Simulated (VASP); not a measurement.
# HfW2 (Fd-3m) in VASP: notebook, part 2 of 2

VASP 6.6.1.

## Step 3: Single point, r2SCAN

POSCAR

```
HfW2
1.0
    0.0000000000      3.8189460000      3.8189460000
    3.8189460000      0.0000000000      3.8189460000
    3.8189460000      3.8189460000      0.0000000000
W Hf
4 2
Direct
    0.6250000000      0.6250000000      0.6250000000
    0.1250000000      0.6250000000      0.6250000000
    0.6250000000      0.6250000000      0.1250000000
    0.6250000000      0.1250000000      0.6250000000
    0.0000000000      0.0000000000      0.0000000000
    0.2500000000      0.2500000000      0.2500000000
```

INCAR.step1

```
PREC     = Accurate       # precision mode
ENCUT    = 520            # plane-wave cutoff, eV
ISMEAR   = 1              # smearing method
SIGMA    = 0.05           # smearing width, eV
LREAL    = False          # projectors in reciprocal space
LASPH    = True           # aspherical terms in the spheres
NELM     = 100            # most SCF steps
NBANDS   = 47             # bands
GGA      = PE             # functional
ALGO     = Normal         # electronic algorithm
EDIFF    = 1E-4           # SCF threshold, eV
LWAVE    = True           # write WAVECAR
LCHARG   = False          # write CHGCAR
```

INCAR.step2

```
PREC     = Accurate       # precision mode
ENCUT    = 520            # plane-wave cutoff, eV
EDIFF    = 1E-6           # SCF threshold, eV
ISMEAR   = 1              # smearing method
SIGMA    = 0.05           # smearing width, eV
LREAL    = False          # projectors in reciprocal space
LASPH    = True           # aspherical terms in the spheres
NELM     = 100            # most SCF steps
ALGO     = Normal         # electronic algorithm
ISIF     = 2              # what is computed and relaxed
LWAVE    = False          # write WAVECAR
LCHARG   = False          # write CHGCAR
METAGGA  = R2SCAN         # meta-GGA
LMIXTAU  = True         
NBANDS   = 47             # bands
ISTART   = 1
```

KPOINTS

```
Automatic mesh
0
Gamma
  4 4 4
```

Potentials or basis: VASP PAW PBE potentials, release 64 (W_sv, Hf_pv).

Launch:

```
cat potpaw_PBE.64/W_sv/POTCAR potpaw_PBE.64/Hf_pv/POTCAR > POTCAR
cp INCAR.step1 INCAR
mpirun -np 1 vasp_std > vasp.out
cp INCAR.step2 INCAR
mpirun -np 1 vasp_std > vasp.out
```

OUTCAR:

```text
PREC = Accurate
   ENCUT = 520
   EDIFF = 1E-6
   ISMEAR = 1
   LREAL = False
   LASPH = True
   NELM = 100
   ISIF = 2
   METAGGA = R2SCAN
   ISTART = 1

 ion  position               nearest neighbor table
   1  0.625  0.625  0.625-   2 2.70   3 2.70   4 2.70   3 2.70   4 2.70   2 2.70   6 3.17   5 3.17
                             6 3.17   5 3.17   6 3.17   5 3.17
   2  0.125  0.625  0.625-   1 2.70   3 2.70   4 2.70   1 2.70   3 2.70   4 2.70   5 3.17   6 3.17
                             5 3.17   5 3.17   6 3.17   6 3.17
   3  0.625  0.625  0.125-   1 2.70   1 2.70   2 2.70   4 2.70   4 2.70   2 2.70   6 3.17   5 3.17
                             6 3.17   5 3.17   6 3.17   5 3.17
   4  0.625  0.125  0.625-   1 2.70   3 2.70   1 2.70   2 2.70   3 2.70   2 2.70   5 3.17   6 3.17
                             5 3.17   6 3.17   6 3.17   5 3.17
   5  0.000  0.000  0.000-   1 3.17   3 3.17   4 3.17   1 3.17   2 3.17   3 3.17   1 3.17   2 3.17
                             4 3.17   2 3.17   3 3.17   4 3.17   6 3.31   6 3.31   6 3.31   6 3.31
   6  0.250  0.250  0.250-   2 3.17   3 3.17   4 3.17   1 3.17   2 3.17   4 3.17   1 3.17   2 3.17
                             3 3.17   1 3.17   3 3.17   4 3.17   5 3.31   5 3.31   5 3.31   5 3.31

  LATTYP: Found a face centered cubic cell.
 ALAT       =     7.6378920000

  Lattice vectors:

 A1 = (   0.0000000000,   3.8189460000,   3.8189460000)
 A2 = (   3.8189460000,   0.0000000000,   3.8189460000)
 A3 = (   3.8189460000,   3.8189460000,   0.0000000000)

Analysis of symmetry for initial positions (statically):
=====================================================================
 Subroutine PRICEL returns:
 Original cell was already a primitive cell.

 Routine SETGRP: Setting up the symmetry group for a
 face centered cubic supercell.

 Subroutine GETGRP returns: Found 48 space group operations
 (whereof 24 operations were pure point group operations)
 out of a pool of 48 trial point group operations.

The static configuration has the point symmetry T_d .
 The point group associated with its full space group is O_h .

Analysis of symmetry for dynamics (positions and initial velocities):
[... 128 lines left out ...]
   METAGGA = R2SCAN    functional components
   LHFCALC =     F    Hartree Fock is set to
   AEXX    =    0.0000 exact exchange contribution
   IVDW    =     0    specifies the selected vdW correction
   LEPSILON=     F    determine dielectric tensor
   LRPA    =     F    only Hartree local field effects (RPA)
 non-spin polarized calculation
 Methfessel and Paxton  Order N= 1 SIGMA  =   0.05
  energy-cutoff  :      520.00
  volume of cell :      111.39
 maximum number of plane-waves:      3028
   NGX = 21   NGY = 21   NGZ = 21

 number of electron      76.0000005 magnetization

 Free energy of the ion-electron system (eV)
  ---------------------------------------------------
  ext. energy  EPLUGINS =         0.00000000
  ---------------------------------------------------
  free energy    TOTEN  =      -296.83976532 eV

  energy without entropy =     -296.84043777  energy(sigma->0) =     -296.83998947

 E-fermi :   7.6297     XC(G=0): -13.6259

 val. band max:        7.5870616705   @ k =  -0.2500   0.5000   0.2500
 cond. band min:       7.7279280894   @ k =   0.0000   0.0000   0.0000
 fundamental gap:      0.1408664189
 Fermi energy:         7.6296733852

 k-point     1 :       0.0000    0.0000    0.0000
  band No.  band energies     occupation
      1     -67.7505      2.00000
      2     -67.5915      2.00000
      3     -67.5915      2.00000
      4     -67.5915      2.00000
      5     -32.3671      2.00000
      6     -31.6501      2.00000
[... 389 lines left out ...]
     46      10.9443      0.00000
     47      11.4742      0.00000

------------------------ aborting loop because EDIFF is reached ----------------------------------------

  FORCE on cell =-STRESS in cart. coord.  units (eV):
  Direction    XX          YY          ZZ          XY          YZ          ZX
  --------------------------------------------------------------------------------------
  -------------------------------------------------------------------------------------
  Total       -3.5173066     -3.5173066     -3.5173066      0.0000000      0.0000000      0.0000000
  in kB      -50.5894859    -50.5894859    -50.5894859      0.0000000      0.0000000      0.0000000
  external PRESSURE =     -50.5894859 kB  Pullay stress =       0.0000000 kB

 VOLUME and BASIS-vectors are now :
 -----------------------------------------------------------------------------
  energy-cutoff  :      520.00
  volume of cell :      111.39
      direct lattice vectors                 reciprocal lattice vectors
     0.000000000  3.818946000  3.818946000    -0.130926177  0.130926177  0.130926177
     3.818946000  0.000000000  3.818946000     0.130926177 -0.130926177  0.130926177
     3.818946000  3.818946000  0.000000000     0.130926177  0.130926177 -0.130926177

 POSITION                                       TOTAL-FORCE (eV/Angst)
 -----------------------------------------------------------------------------------
      4.77368      4.77368      4.77368        -0.000000     -0.000000     -0.000000
      4.77368      2.86421      2.86421        -0.000000     -0.000000     -0.000000
      2.86421      2.86421      4.77368        -0.000000     -0.000000     -0.000000
      2.86421      4.77368      2.86421        -0.000000     -0.000000     -0.000000
      0.00000      0.00000      0.00000         0.000000     -0.000000     -0.000000
      1.90947      1.90947      1.90947        -0.000000      0.000000      0.000000
 -----------------------------------------------------------------------------------
    total drift:                                0.000000      0.000000      0.000000

  FREE ENERGIE OF THE ION-ELECTRON SYSTEM (eV)
  ---------------------------------------------------
  free  energy   TOTEN  =      -296.8397653196 eV

  energy  without entropy=     -296.8404377724  energy(sigma->0) =     -296.83998947
```

OUTCAR.step1:

```text
PREC = Accurate
   ENCUT = 520
   ISMEAR = 1
   LREAL = False
   LASPH = True
[... 624 lines left out ...]
      2.86421      2.86421      4.77368        -0.000000      0.000000      0.000000
      2.86421      4.77368      2.86421        -0.000000      0.000000      0.000000
      0.00000      0.00000      0.00000         0.000000      0.000000      0.000000
      1.90947      1.90947      1.90947        -0.000000     -0.000000     -0.000000
 -----------------------------------------------------------------------------------
    total drift:                                0.000000      0.000000      0.000000

  FREE ENERGIE OF THE ION-ELECTRON SYSTEM (eV)
  ---------------------------------------------------
  free  energy   TOTEN  =       -72.7833759122 eV

  energy  without entropy=      -72.7835118460  energy(sigma->0) =      -72.78342122
```

OSZICAR.step1:

```text
N       E                     dE             d eps       ncg     rms          rms(c)
DAV:   1     0.855748609921E+03    0.85575E+03   -0.44344E+04   776   0.178E+03
DAV:   2    -0.216171894188E+02   -0.87737E+03   -0.85483E+03   794   0.543E+02
DAV:   3    -0.746517795929E+02   -0.53035E+02   -0.50724E+02   944   0.122E+02
DAV:   4    -0.760340818496E+02   -0.13823E+01   -0.13713E+01   904   0.186E+01
DAV:   5    -0.760639426003E+02   -0.29861E-01   -0.29846E-01   934   0.268E+00    0.823E+01
DAV:   6    -0.735646904879E+02    0.24993E+01   -0.29623E+00   840   0.107E+01    0.456E+01
DAV:   7    -0.728056573015E+02    0.75903E+00   -0.33345E+00   860   0.997E+00    0.976E+00
DAV:   8    -0.727962540417E+02    0.94033E-02   -0.22649E-01   915   0.216E+00    0.269E+00
DAV:   9    -0.727836184487E+02    0.12636E-01   -0.62596E-02   946   0.113E+00    0.647E-01
DAV:  10    -0.727834217155E+02    0.19673E-03   -0.16577E-03   872   0.192E-01    0.170E-01
DAV:  11    -0.727833759122E+02    0.45803E-04   -0.30095E-04   713   0.105E-01
   1 F= -.72783376E+02 E0= -.72783421E+02  d E =0.135934E-03
```

Wall time 73 s (1 thread of Intel Xeon 6975P-C (Granite Rapids), shared host); peak memory 0.26 GiB.

What came out:

```yaml
Free_energy: -296.8398 eV
Pressure: -5.1 GPa
Band_gap_on_the_k_mesh: zero (bands 38 and 39 overlap by 1.82 eV)
```

Caveat: the PAW data sets were made with another functional, which shifts forces and pressure a little; spin-orbit coupling is left out, which moves the levels of the heavy elements.

## Step 4: Single point, r2SCAN

POSCAR is that of step 3.

INCAR.step1

```
SYSTEM = HfW2
PREC = Accurate
ENCUT = 520
ISMEAR = 1
SIGMA = 0.0287
LREAL = .False.
LASPH = .True.
NELM = 60
NBANDS = 47
GGA = PE
ALGO = Normal
EDIFF = 1E-4
LWAVE = .True.
LCHARG = .False.
```

INCAR.step2

```
SYSTEM = HfW2
PREC = Accurate
ENCUT = 520
EDIFF = 1E-6
ISMEAR = 1
SIGMA = 0.0287
LREAL = .False.
LASPH = .True.
NELM = 60
ALGO = Normal
ISIF = 2
LWAVE = .False.
LCHARG = .False.
METAGGA = R2SCAN
LMIXTAU = .True.
NBANDS = 47
ISTART = 1
```

KPOINTS

```
regular mesh
0
Gamma
  4 4 4
  0 0 0
```

Launch:

```
cat potpaw_PBE.64/W_sv/POTCAR potpaw_PBE.64/Hf_pv/POTCAR > POTCAR
cp INCAR.step1 INCAR
mpirun -np 1 vasp_std > vasp.out
cp INCAR.step2 INCAR
mpirun -np 1 vasp_std > vasp.out
```

It took 71 s on 1 thread of Intel Xeon 6975P-C (Granite Rapids), shared host; peak memory 0.26 GiB.

Results (log left out):

| Quantity | Value |
| --- | --- |
| Free energy | -296.8400 eV |
| Pressure | -5.1 GPa |
| Band gap on the k mesh | zero (bands 38 and 39 overlap by 1.82 eV) |

Levels at points of the mesh, in eV from the Fermi level:
| k point | band 36 | band 37 | band 38 | band 39 | band 40 | band 41 |
| --- | --- | --- | --- | --- | --- | --- |
| (0.00, 0.00, 0.00) | 0.12 | 0.12 | 1.55 | 1.55 | 1.55 | 2.19 |
| (0.50, 0.00, 0.00) | -1.12 | -1.03 | -1.03 | 1.78 | 1.78 | 2.07 |
| (0.50, 0.50, 0.00) | -1.18 | -1.13 | -1.13 | -0.26 | -0.26 | 2.01 |

Caveat: the PAW data sets were made with another functional, which shifts forces and pressure a little; spin-orbit coupling is left out, which moves the levels of the heavy elements.
